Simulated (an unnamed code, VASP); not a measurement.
# B2O3 (glassy B2O3): VASP beside the unnamed code

One calculation is typed for both programs; each brings its own data sets. How far apart do they land? Of the first pair: The structure shown is the start of the unnamed-code relaxation below; VASP solves that cell, so the two are compared at the walk's first step.

Main program and level: unnamed code; plane waves, with VASP 6.6.1 beside it; PBE.

### Step 1. Set-up

The cell holds 150 atoms: 60 B and 90 O. Cell: a = 11.489 Å, b = 12.170 Å, c = 12.471 Å, α = 90.6°, β = 91.5°, γ = 89.4°. As first built, before any earlier steps moved the atoms or strained the cell (in the runner's words): 150 atoms (60 B, 90 O) placed at random at 1.93 g/cm^3, melted at 3000 K for 20 ps at fixed volume with the Buckingham and Coulomb pair potential of Guillot and Sator (Geochim. Cosmochim. Acta 71, 1249 (2007)) with the boron terms of Wang et al. (J. Non-Cryst. Solids 498, 294 (2018)). Quenched from 3000 K to 300 K at 100 K/ps and fixed volume, held 10 ps at zero pressure.

### Step 2. The unnamed code: relaxation, PBE

The unnamed code runs on its default PAW (the set named soft_2) files.

The two programs are compared at the cell with which this relaxation starts, whose forces are those of its first step.

Input file input.yaml:

```yaml
crystal:
  lattice:
    - [11.48732, 0.06134, -0.15558]
    - [0.06195, 12.16991, -0.06787]
    - [-0.15714, -0.06787, 12.46953]
  atoms:
    - { symbol: B, position: [0.36482, 0.32786, 0.63108] }
    - { symbol: B, position: [0.38656, 0.70191, 0.95216] }
    - { symbol: B, position: [0.51294, 0.93792, 0.55862] }
    - { symbol: B, position: [0.45412, 0.98564, 0.99792] }
    - { symbol: B, position: [0.27507, 0.64562, 0.61399] }
    - { symbol: B, position: [0.28261, 0.88463, 0.90826] }
    - { symbol: B, position: [0.95497, 0.52459, 0.9948] }
    - { symbol: B, position: [0.89994, 0.59549, 0.50909] }
    - { symbol: B, position: [0.25191, 0.65987, 0.34285] }
    - { symbol: B, position: [0.89864, 0.99655, 0.17413] }
    - { symbol: B, position: [0.98795, 0.95666, 0.67614] }
    - { symbol: B, position: [0.96063, 0.13758, 0.77897] }
    - { symbol: B, position: [0.62913, 0.09421, 0.92633] }
    - { symbol: B, position: [0.71411, 0.42659, 0.34397] }
    - { symbol: B, position: [0.73785, 0.57182, 0.02505] }
    - { symbol: B, position: [0.67967, 0.7431, 0.47163] }
    - { symbol: B, position: [0.08406, 0.50324, 0.16228] }
    - { symbol: B, position: [0.72012, 0.77039, 0.08079] }
    - { symbol: B, position: [0.90786, 0.32922, 0.27963] }
    - { symbol: B, position: [0.76268, 0.43923, 0.53601] }
    - { symbol: B, position: [0.70757, 0.09835, 0.11821] }
    - { symbol: B, position: [0.77375, 0.74975, 0.27312] }
    - { symbol: B, position: [0.15996, 0.15568, 0.10479] }
    - { symbol: B, position: [0.46187, 0.34266, 0.96571] }
    - { symbol: B, position: [0.54251, 0.14907, 0.25357] }
    - { symbol: B, position: [0.97292, 0.77336, 0.87477] }
    - { symbol: B, position: [0.74389, 0.23633, 0.59638] }
    - { symbol: B, position: [0.59841, 0.14496, 0.73285] }
    - { symbol: B, position: [0.43135, 0.87956, 0.16481] }
    - { symbol: B, position: [0.37032, 0.26273, 0.31699] }
[... 114 atom lines left out ...]
    - { symbol: O, position: [0.2311, 0.07376, 0.14602] }
    - { symbol: O, position: [0.01948, 0.55042, 0.24117] }
    - { symbol: O, position: [0.13668, 0.22591, 0.45444] }
    - { symbol: O, position: [0.73727, 0.81031, 0.18365] }
    - { symbol: O, position: [0.59804, 0.9604, 0.48533] }
    - { symbol: O, position: [0.32618, 0.18169, 0.37856] }
kpoints:
  mp_grid: { grid: [1, 1, 1] }
hamiltonian:
  xc: pbe
scf:
  occupations: { method: fixed }
output:
  forces: true
  eigenvalues: true
  stress: true
relax:
  f_tol: 0.05
  max_steps: 70
```

On the command line:

```
dft run input.yaml --threads 4 --pin off --max-ram 8192MiB --backend cpu --events-out ev --progress --plain --runs-dir out
```

Numbers of over 12 decimals in the logs are rounded to 6 here.

The log of the run:

```text
Warning: output.stress: scf.convergence.dr2_threshold = 1e-7 eV (the SCF's general default) is looser than the 1.08e-8 eV advised for a printed stress (1e-10 eV for each atom of the cell: 150, of which 108 are counted). What an SCF threshold leaves in a stress goes as its square root, and in the free energy as the threshold itself, and one threshold admits the most on a small cell: [figures from the program's tests c [...]
Engine: dft, x86_64-unknown-linux-gnu
Pseudopotentials: kind: paw
Pseudopotential: B, paw, valence charge 3, recommended cutoff 420 eV (normal), B.paw
Pseudopotential: O, paw, valence charge 6, recommended cutoff 420 eV (normal), O.paw
Functional definition: PBE
  parameter kappa = 0.804
  parameter beta = 0.066725
  exchange = pbe_x(kappa = kappa, mu = beta*pi^2/3)
  correlation = pbe_c(beta = beta)
Crystal: 150 atoms, lattice volume = 1742.839 Å³
Basis set: ecut = 420 eV, 34059 PW (Γ), exchange–correlation on 160×180×180 points (8 copies of the dense FFT grid, shifted against one another)
Bands: 510, of which v1, the nominal top of the filled ones, is band 360 counted from 1 (359 counted from 0)
Symmetry: 1 space group operations
Space group: P1 (ITA 1), of the structure as read, at distance tolerance 1.2e-4 Å
k-points: 1
Non-local potential: B, projectors of the file, l = 0: 2, l = 1: 2, l = 2: 1
Non-local potential: O, projectors of the file, l = 0: 2, l = 1: 2, l = 2: 1
PAW form: soft (Blöchl's): semilocal exchange-correlation on the pseudo side does not see the compensation charge
PAW one-centre angular grid: B, 110 points (default); XC on 64 Gauss nodes
PAW one-centre angular grid: O, 110 points (default); XC on 64 Gauss nodes
Initial density: superposition of atomic densities (neutral atoms: chi_scale 0, normalization atom), corrected by the library's trained network
Initial wavefunctions: pseudopotential atomic-orbital guess
Functional: x = pbe(κ = 0.804, μ = 0.219515), c = pbe(β = 0.066725)
SCF iter   1: F=—  HF=-60549.447120 eV  |F-HF|=—  |Δ(HF+E_count)|=         —  Δρ=3.62e-3  dr2=1.96e-1  ethr=1.77e-3  ⟨swp⟩=5.0  Hψ=1756  notcnv=0  defer=146
preconditioner: auto → Resta (q_TF=auto, 2.355 Å⁻¹)  ε∞=3.0  [insulator: Δε(μ)=5.565 eV  Ē_g=17.048 eV  n_scr=394 (ndim 8)  ℏωp=23.9 eV  f_vac=0.193  ε∞_Penn≈3.0]
SCF iter   2: F=—  HF=-60549.463093 eV  |F-HF|=—  |Δ(HF+E_count)|=   1.60e-2  Δρ=1.70e-3  dr2=3.52e-2  ethr=2.72e-5  ⟨swp⟩=3.0  Hψ=951  notcnv=0  defer=148
SCF iter   3: F=—  HF=-60549.477073 eV  |F-HF|=—  |Δ(HF+E_count)|=   1.40e-2  Δρ=6.15e-4  dr2=7.40e-3  ethr=4.88e-6  ⟨swp⟩=4.0  Hψ=633  notcnv=0  defer=148
SCF iter   4: F=—  HF=-60549.477615 eV  |F-HF|=—  |Δ(HF+E_count)|=   5.42e-4  Δρ=1.67e-4  dr2=5.61e-4  ethr=1.03e-6  ⟨swp⟩=2.0  Hψ=782  notcnv=0  defer=148
SCF iter   5: F=—  HF=-60549.477693 eV  |F-HF|=—  |Δ(HF+E_count)|=   7.78e-5  Δρ=9.23e-5  dr2=1.21e-4  ethr=7.80e-8  ⟨swp⟩=2.0  Hψ=654  notcnv=0  defer=148
SCF iter   6: F=-60549.477711 eV  HF=-60549.477708 eV  |F-HF|=3.05e-6  |Δ(HF+E_count)|=   1.52e-5  Δρ=2.42e-5  dr2=8.79e-6  ethr=8.68e-9  ⟨swp⟩=16.0  Hψ=3773  notcnv=0
SCF 1 converged in 6 iterations: F = -60549.477711 eV  dr2 = 8.79e-6
  greatest PAW one-centre occupation: 0.866 electrons in one spin orbital (limit 2), on the O atom at site 60 (counted from 0), in its partial waves of l = 0
relax step   1: F+E_penalty+E_count = -60549.47771108 eV  Δ(F+E_penalty+E_count) = +0.000e0 eV  max|allowed force component| = 3.401e-1 eV/Å  Δτ_max = 0.0000 Å  (6 SCF iters, dr2 threshold 6.25e-5 eV, accepted)
Initial density: handed on by an earlier stage of this run
Initial wavefunctions: those handed on with the density
iter 1 solved again at ethr=1.15e-5 eV; its pass at ethr=3.10e-3 eV (dr2=8.29e-2 eV) is discarded
SCF iter   1: F=—  HF=-60549.587707 eV  |F-HF|=—  |Δ(HF+E_count)|=         —  Δρ=3.25e-3  dr2=9.16e-2  ethr=1.15e-5  ⟨swp⟩=2.0  Hψ=1458  notcnv=0  defer=148
[...]
- { symbol: B, position: [0.150403, 0.824369, 0.414856] }
    - { symbol: B, position: [0.435046, 0.524377, 0.045593] }
    - { symbol: B, position: [0.755487, 0.826569, 0.884919] }
    - { symbol: B, position: [0.294478, 0.964154, 0.489152] }
    - { symbol: B, position: [0.088320, 0.323473, 0.420281] }
    - { symbol: B, position: [0.551045, 0.525570, 0.227587] }
    - { symbol: B, position: [0.212802, 0.455108, 0.528957] }
    - { symbol: B, position: [0.488716, 0.489286, 0.677989] }
    - { symbol: B, position: [0.113887, 0.277216, 0.811237] }
    - { symbol: B, position: [0.492856, 0.645796, 0.555950] }
    - { symbol: B, position: [0.618812, 0.035209, 0.406211] }
    - { symbol: B, position: [0.270917, 0.253679, 0.947653] }
    - { symbol: B, position: [0.045835, 0.479696, 0.820941] }
    - { symbol: B, position: [0.825572, 0.093980, 0.465048] }
    - { symbol: B, position: [0.231689, 0.159049, 0.434315] }
    - { symbol: B, position: [0.200099, 0.978055, 0.739946] }
    - { symbol: B, position: [0.863869, 0.251896, 0.921109] }
    - { symbol: O, position: [0.490044, 0.791948, 0.206892] }
    - { symbol: O, position: [0.874096, 0.200630, 0.823889] }
    - { symbol: O, position: [0.518085, 0.537465, 0.583607] }
    - { symbol: O, position: [0.668619, 0.491636, 0.976228] }
    - { symbol: O, position: [0.300008, 0.382334, 0.553184] }
    - { symbol: O, position: [0.389020, 0.629110, 0.033583] }
    - { symbol: O, position: [0.252734, 0.862843, 0.459414] }
    - { symbol: O, position: [0.115004, 0.422586, 0.469369] }
    - { symbol: O, position: [0.136465, 0.905357, 0.094383] }
    - { symbol: O, position: [0.549565, 0.894304, 0.656410] }
    - { symbol: O, position: [0.874307, 0.690481, 0.259179] }
    - { symbol: O, position: [0.962695, 0.522659, 0.887903] }
    - { symbol: O, position: [0.491463, 0.938702, 0.090486] }
    - { symbol: O, position: [0.203136, 0.908198, 0.827130] }
    - { symbol: O, position: [0.341757, 0.723181, 0.310536] }
    - { symbol: O, position: [0.490591, 0.548368, 0.772897] }
    - { symbol: O, position: [0.516126, 0.615803, 0.283809] }
    - { symbol: O, position: [0.753677, 0.781642, 0.552960] }
    - { symbol: O, position: [0.825547, 0.174113, 0.543544] }
    - { symbol: O, position: [0.784118, 0.334236, 0.936720] }
    - { symbol: O, position: [0.855598, 0.558850, 0.044630] }
    - { symbol: O, position: [0.683185, 0.660953, 0.062891] }
    - { symbol: O, position: [0.899133, 0.307377, 0.170634] }
    - { symbol: O, position: [0.650300, 0.183381, 0.644541] }
[...]
- { symbol: O, position: [0.919994, 0.876410, 0.626807] }
    - { symbol: O, position: [0.960388, 0.966928, 0.264967] }
    - { symbol: O, position: [0.232769, 0.074864, 0.143842] }
    - { symbol: O, position: [0.018198, 0.551315, 0.243353] }
    - { symbol: O, position: [0.138525, 0.226329, 0.450635] }
    - { symbol: O, position: [0.735146, 0.807436, 0.183776] }
    - { symbol: O, position: [0.598087, 0.960946, 0.486059] }
    - { symbol: O, position: [0.327072, 0.184594, 0.375347] }
```

The job ended after 55 s (4 threads of AMD EPYC 9R45 (Zen 5), shared host; peak memory 2.6 GiB).

Reading the cycles: dr2 is the Hartree energy of the density residual (eV), the measure of convergence; HF is the Harris–Foulkes estimate of the energy, which meets the free energy F at convergence.

### Step 3. VASP: single point, PBE, start cell, pair 1

The same cell, functional and mesh now go to VASP, with its own data sets.

Lines of VASP's logs that name or quote its potential files are left out.

Input file INCAR:

```
SYSTEM = B2O3
PREC = Accurate
ENCUT = 520
EDIFF = 1E-06
NELM = 120
ISMEAR = 0
SIGMA = 0.01
LREAL = Auto
ALGO = Normal
GGA = PE
NBANDS = 465
LORBIT = 11
LWAVE = .FALSE.
LCHARG = .FALSE.
ISIF = 2
LASPH = .TRUE.
GGA_COMPAT = .FALSE.
EFERMI = MIDGAP
```

Input file POSCAR:

```
B2O3
1.0
   11.4873200000      0.0613400000     -0.1555800000
    0.0619500000     12.1699100000     -0.0678700000
   -0.1571400000     -0.0678700000     12.4695300000
B O
60 90
Direct
    0.3648159308      0.3278622277      0.6310831340
    0.3865600372      0.7019124598      0.9521593684
    0.5129375300      0.9379239550      0.5586224757
    0.4541226381      0.9856418577      0.9979163539
    0.2750673793      0.6456168632      0.6139937110
    0.2826091165      0.8846333739      0.9082626525
    0.9549681089      0.5245921519      0.9947991631
    0.8999408082      0.5954891740      0.5090912521
    0.2519122568      0.6598665831      0.3428499433
    0.8986366698      0.9965477126      0.1741321113
    0.9879487345      0.9566618626      0.6761388524
    0.9606317456      0.1375806032      0.7789702324
    0.6291308249      0.0942060370      0.9263279320
    0.7141112480      0.4265883407      0.3439707815
    0.7378494224      0.5718235132      0.0250534122
    0.6796691272      0.7430965779      0.4716277909
    0.0840600610      0.5032377049      0.1622781939
    0.7201218065      0.7703927966      0.0807907844
    0.9078572062      0.3292210634      0.2796327253
    0.7626772794      0.4392305481      0.5360080058
    0.7075700107      0.0983508311      0.1182128607
    0.7737462676      0.7497487645      0.2731189462
    0.1599608972      0.1556790425      0.1047876426
    0.4618678314      0.3426575519      0.9657070928
    0.5425122284      0.1490670201      0.2535718051
    0.9729207210      0.7733575348      0.8747687188
    0.7438875468      0.2363325797      0.5963796484
    0.5984059304      0.1449585531      0.7328534702
    0.4313460158      0.8795567836      0.1648100876
    0.3703157966      0.2627298885      0.3169923172
[... 114 atom lines left out ...]
    0.2310961762      0.0737585336      0.1460167252
    0.0194822659      0.5504209340      0.2411709278
    0.1366825651      0.2259062700      0.4544435381
    0.7372702676      0.8103133064      0.1836476974
    0.5980392258      0.9603978630      0.4853290497
    0.3261797544      0.1816928041      0.3785610634
```

Input file KPOINTS:

```
Automatic mesh
0
Gamma
1 1 1
0 0 0
```

The projector-augmented-wave data sets are B and O (PBE family, release 64).

On the command line:

```
export OMP_NUM_THREADS=3
mpirun -np 1 vasp_gam
```

The log of the run:

```text
[banner, memory and clock lines left out]
running    1 mpi-ranks, on    1 nodes
[...]
Offloading initialized ...    1 GPUs detected
[...]
LDA part: xc-table for (Slater+PW92), standard interpolation
 POSCAR, INCAR and KPOINTS ok, starting setup
[...]
entering main loop
       N       E                     dE             d eps       ncg     rms          rms(c)
DAV:   1     0.663134819710E+04    0.66313E+04   -0.43891E+05   962   0.153E+03
DAV:   2    -0.736085003924E+03   -0.73674E+04   -0.70916E+04  1147   0.392E+02
DAV:   3    -0.129943879454E+04   -0.56335E+03   -0.55781E+03  1076   0.114E+02
DAV:   4    -0.131033022579E+04   -0.10891E+02   -0.10846E+02  1076   0.170E+01
[...]
DAV:  16    -0.119796272166E+04    0.54732E-05   -0.84608E-05  1068   0.222E-02    0.109E-02
DAV:  17    -0.119796271890E+04    0.27584E-05   -0.88786E-06  1068   0.110E-02    0.452E-03
DAV:  18    -0.119796271859E+04    0.31565E-06   -0.35870E-06   916   0.631E-03
   1 F= -.11979627E+04 E0= -.11979627E+04  d E =0.000000E+00
```

OUTCAR, selected parts (step 3):

```text
  FREE ENERGIE OF THE ION-ELECTRON SYSTEM (eV)
  ---------------------------------------------------
  free  energy   TOTEN  =     -1197.9627185852 eV

  energy  without entropy=    -1197.9627185852  energy(sigma->0) =    -1197.96271859
```

The run ends at a pressure of -1.64 GPa, with forces up to 0.35 eV/Å.

### Step 4. Comparison

Known differences besides the potentials themselves: fixed occupations in the unnamed code, narrow Gaussian smearing in VASP; the cutoff is 420 eV in the unnamed code and 520 eV in VASP (PREC = Accurate, projectors in real space). Total energies have different zeros and are not compared.

Forces on 10 of the 150 atoms, those with the largest forces and the largest differences (eV/Å; atoms numbered as in POSCAR):

```
atom         unnamed x, y, z            VASP x, y, z
 B20    0.055, 0.122, -0.051     0.033, 0.120, 0.036
 B41  -0.170, -0.049, -0.060   -0.151, 0.029, -0.004
 B53   -0.109, 0.107, -0.020   -0.084, 0.167, -0.082
 O96   -0.266, 0.083, -0.099   -0.278, 0.082, -0.103
O104    -0.298, 0.046, 0.162    -0.301, 0.047, 0.172
O106   -0.340, -0.030, 0.064   -0.334, -0.034, 0.068
O108   0.305, -0.045, -0.093   0.298, -0.053, -0.101
O109  -0.295, -0.032, -0.087  -0.298, -0.032, -0.089
O129   0.227, -0.006, -0.239    0.236, 0.006, -0.256
O135     0.309, 0.024, 0.037     0.309, 0.008, 0.051
```

The forces differ by 22 meV/Å r.m.s., which is 18.4 % of the r.m.s. force of 0.121 eV/Å (both taken over all components).

### Step 5. The unnamed code: relaxation, PBE

This run makes the geometry at which the two programs are then compared.

The structure compared here is the end of the unnamed-code relaxation.

This is the run of step 2 again, met here at its other cell.

### Step 6. VASP: single point, PBE, relaxed atoms in a fixed cell, pair 2

The same cell, functional and mesh now go to VASP, with its own data sets.

Edit INCAR of step 3 so:

```diff
@@ -2,3 +2,3 @@
 PREC = Accurate
-ENCUT = 520
+ENCUT = 600
 EDIFF = 1E-06
```

Input file POSCAR:

```
B2O3
1.0
   11.4873200000      0.0613400000     -0.1555800000
    0.0619500000     12.1699100000     -0.0678700000
   -0.1571400000     -0.0678700000     12.4695300000
B O
60 90
Direct
    0.3651700000      0.3284700000      0.6300700000
    0.3867900000      0.7028000000      0.9510200000
    0.5142500000      0.9385600000      0.5597800000
    0.4533400000      0.9859100000      0.9967900000
    0.2759900000      0.6452900000      0.6145400000
    0.2837200000      0.8849100000      0.9064200000
    0.9544800000      0.5235200000      0.9969800000
    0.8967700000      0.5941000000      0.5102700000
    0.2516400000      0.6616300000      0.3436300000
    0.8973700000      0.9951100000      0.1741400000
    0.9883200000      0.9562800000      0.6756500000
    0.9604300000      0.1366500000      0.7799600000
    0.6283900000      0.0936300000      0.9264300000
    0.7131300000      0.4271600000      0.3434500000
    0.7383800000      0.5689500000      0.0248800000
    0.6787500000      0.7437100000      0.4726400000
    0.0818900000      0.5025500000      0.1652000000
    0.7205500000      0.7677700000      0.0804400000
    0.9064300000      0.3289400000      0.2802600000
    0.7608400000      0.4372200000      0.5362500000
    0.7074100000      0.0971100000      0.1182300000
    0.7715700000      0.7479200000      0.2737800000
    0.1621300000      0.1579200000      0.1048600000
    0.4628800000      0.3425800000      0.9642000000
    0.5435900000      0.1499400000      0.2539300000
    0.9742800000      0.7737100000      0.8740900000
    0.7406300000      0.2340200000      0.5963500000
    0.5959800000      0.1440200000      0.7332100000
    0.4289100000      0.8788800000      0.1628900000
    0.3726100000      0.2653300000      0.3145400000
[... 114 atom lines left out ...]
    0.2327700000      0.0748600000      0.1438400000
    0.0182000000      0.5513200000      0.2433500000
    0.1385300000      0.2263300000      0.4506400000
    0.7351500000      0.8074400000      0.1837800000
    0.5980900000      0.9609500000      0.4860600000
    0.3270700000      0.1845900000      0.3753500000
```

KPOINTS is that of step 3.

The log of the run:

```text
[... set-up lines as in an earlier step ...]
 entering main loop
       N       E                     dE             d eps       ncg     rms          rms(c)
DAV:   1     0.717710456541E+04    0.71771E+04   -0.47229E+05   962   0.172E+03
DAV:   2    -0.676469304834E+03   -0.78536E+04   -0.75431E+04  1139   0.413E+02
DAV:   3    -0.129994632060E+04   -0.62348E+03   -0.61743E+03  1076   0.121E+02
DAV:   4    -0.131218652423E+04   -0.12240E+02   -0.12193E+02  1084   0.181E+01
[...]
DAV:  16    -0.119851677717E+04    0.53823E-05   -0.91285E-05  1076   0.232E-02    0.113E-02
DAV:  17    -0.119851677426E+04    0.29131E-05   -0.97667E-06  1052   0.113E-02    0.438E-03
DAV:  18    -0.119851677398E+04    0.27635E-06   -0.36744E-06   956   0.636E-03
   1 F= -.11985168E+04 E0= -.11985168E+04  d E =0.000000E+00
```

OUTCAR, selected parts (step 6):

```text
  FREE ENERGIE OF THE ION-ELECTRON SYSTEM (eV)
  ---------------------------------------------------
  free  energy   TOTEN  =     -1198.5167739804 eV

  energy  without entropy=    -1198.5167739804  energy(sigma->0) =    -1198.51677398
```

The run ends at a pressure of -0.55 GPa, with forces up to 0.095 eV/Å.

### Step 7. Differences

What differs besides the data sets and the points named for the pairs above, as far as they apply: the cutoff is 420 eV in the unnamed code and 600 eV in VASP (PREC = Accurate, projectors in real space). Total energies have different zeros and are not compared.

The two programs side by side:

```
              quantity  unnamed  VASP  difference
        pressure (GPa)   -0.40  -0.55       +0.15
gap on the k mesh (eV)   5.610  5.578      +0.032
```

Forces on 7 of the 150 atoms, those with the largest forces and the largest differences (eV/Å; atoms numbered as in POSCAR):

```
atom         unnamed x, y, z          VASP x, y, z
  B4    0.000, 0.000, -0.009  0.020, 0.063, -0.051
 B18    -0.004, 0.003, 0.000  -0.046, 0.071, 0.013
 B20     0.000, 0.003, 0.000  -0.026, 0.004, 0.083
 B31     0.007, 0.013, 0.006  0.062, -0.027, 0.044
 B36   0.004, -0.008, -0.001  0.004, 0.072, -0.040
 B41  -0.002, -0.001, -0.007   0.020, 0.070, 0.048
 B53   -0.009, 0.005, -0.003  0.020, 0.066, -0.064
```

The forces differ by 23 meV/Å r.m.s., where the r.m.s. force is 0.006 eV/Å in the unnamed code and 0.023 eV/Å in VASP: the atoms lie near their places of rest in the unnamed code, so a percentage would say little (all taken over all components). A gap on the mesh is an upper bound, since the band edges may lie between its points.

### Step 8. Results

* r.m.s. force difference (single point, PBE, start cell, pair 1): 22 meV/Å
* r.m.s. force difference (single point, PBE, relaxed atoms in a fixed cell, pair 2): 23 meV/Å

The r.m.s. force difference is 23 meV/Å (single point, PBE, relaxed atoms in a fixed cell, pair 2), beyond the 12 meV/Å picked in this series as the mark of a large difference. What causes the difference of the single point, PBE, start cell, pair 1 pair stays open here. What causes the difference of the single point, PBE, relaxed atoms in a fixed cell, pair 2 pair stays open here. How closely two codes agree says nothing of how well the functional describes the real material.

[Lines on the potential files, build, host, timing and source positions are cut from VASP's logs without a mark.]

[Logs are printed without paths, hosts, clocks, repeated set-up lines and the standing remarks that a program may print on its own settings, such as how far it seeks lower states.]

[Hosts, paths, dates, database ids (printed as entryN), source tags and the programs' standing remarks are cut or masked in the printed files.]

[VASP runs that did not converge can be left out without a line of their own.]
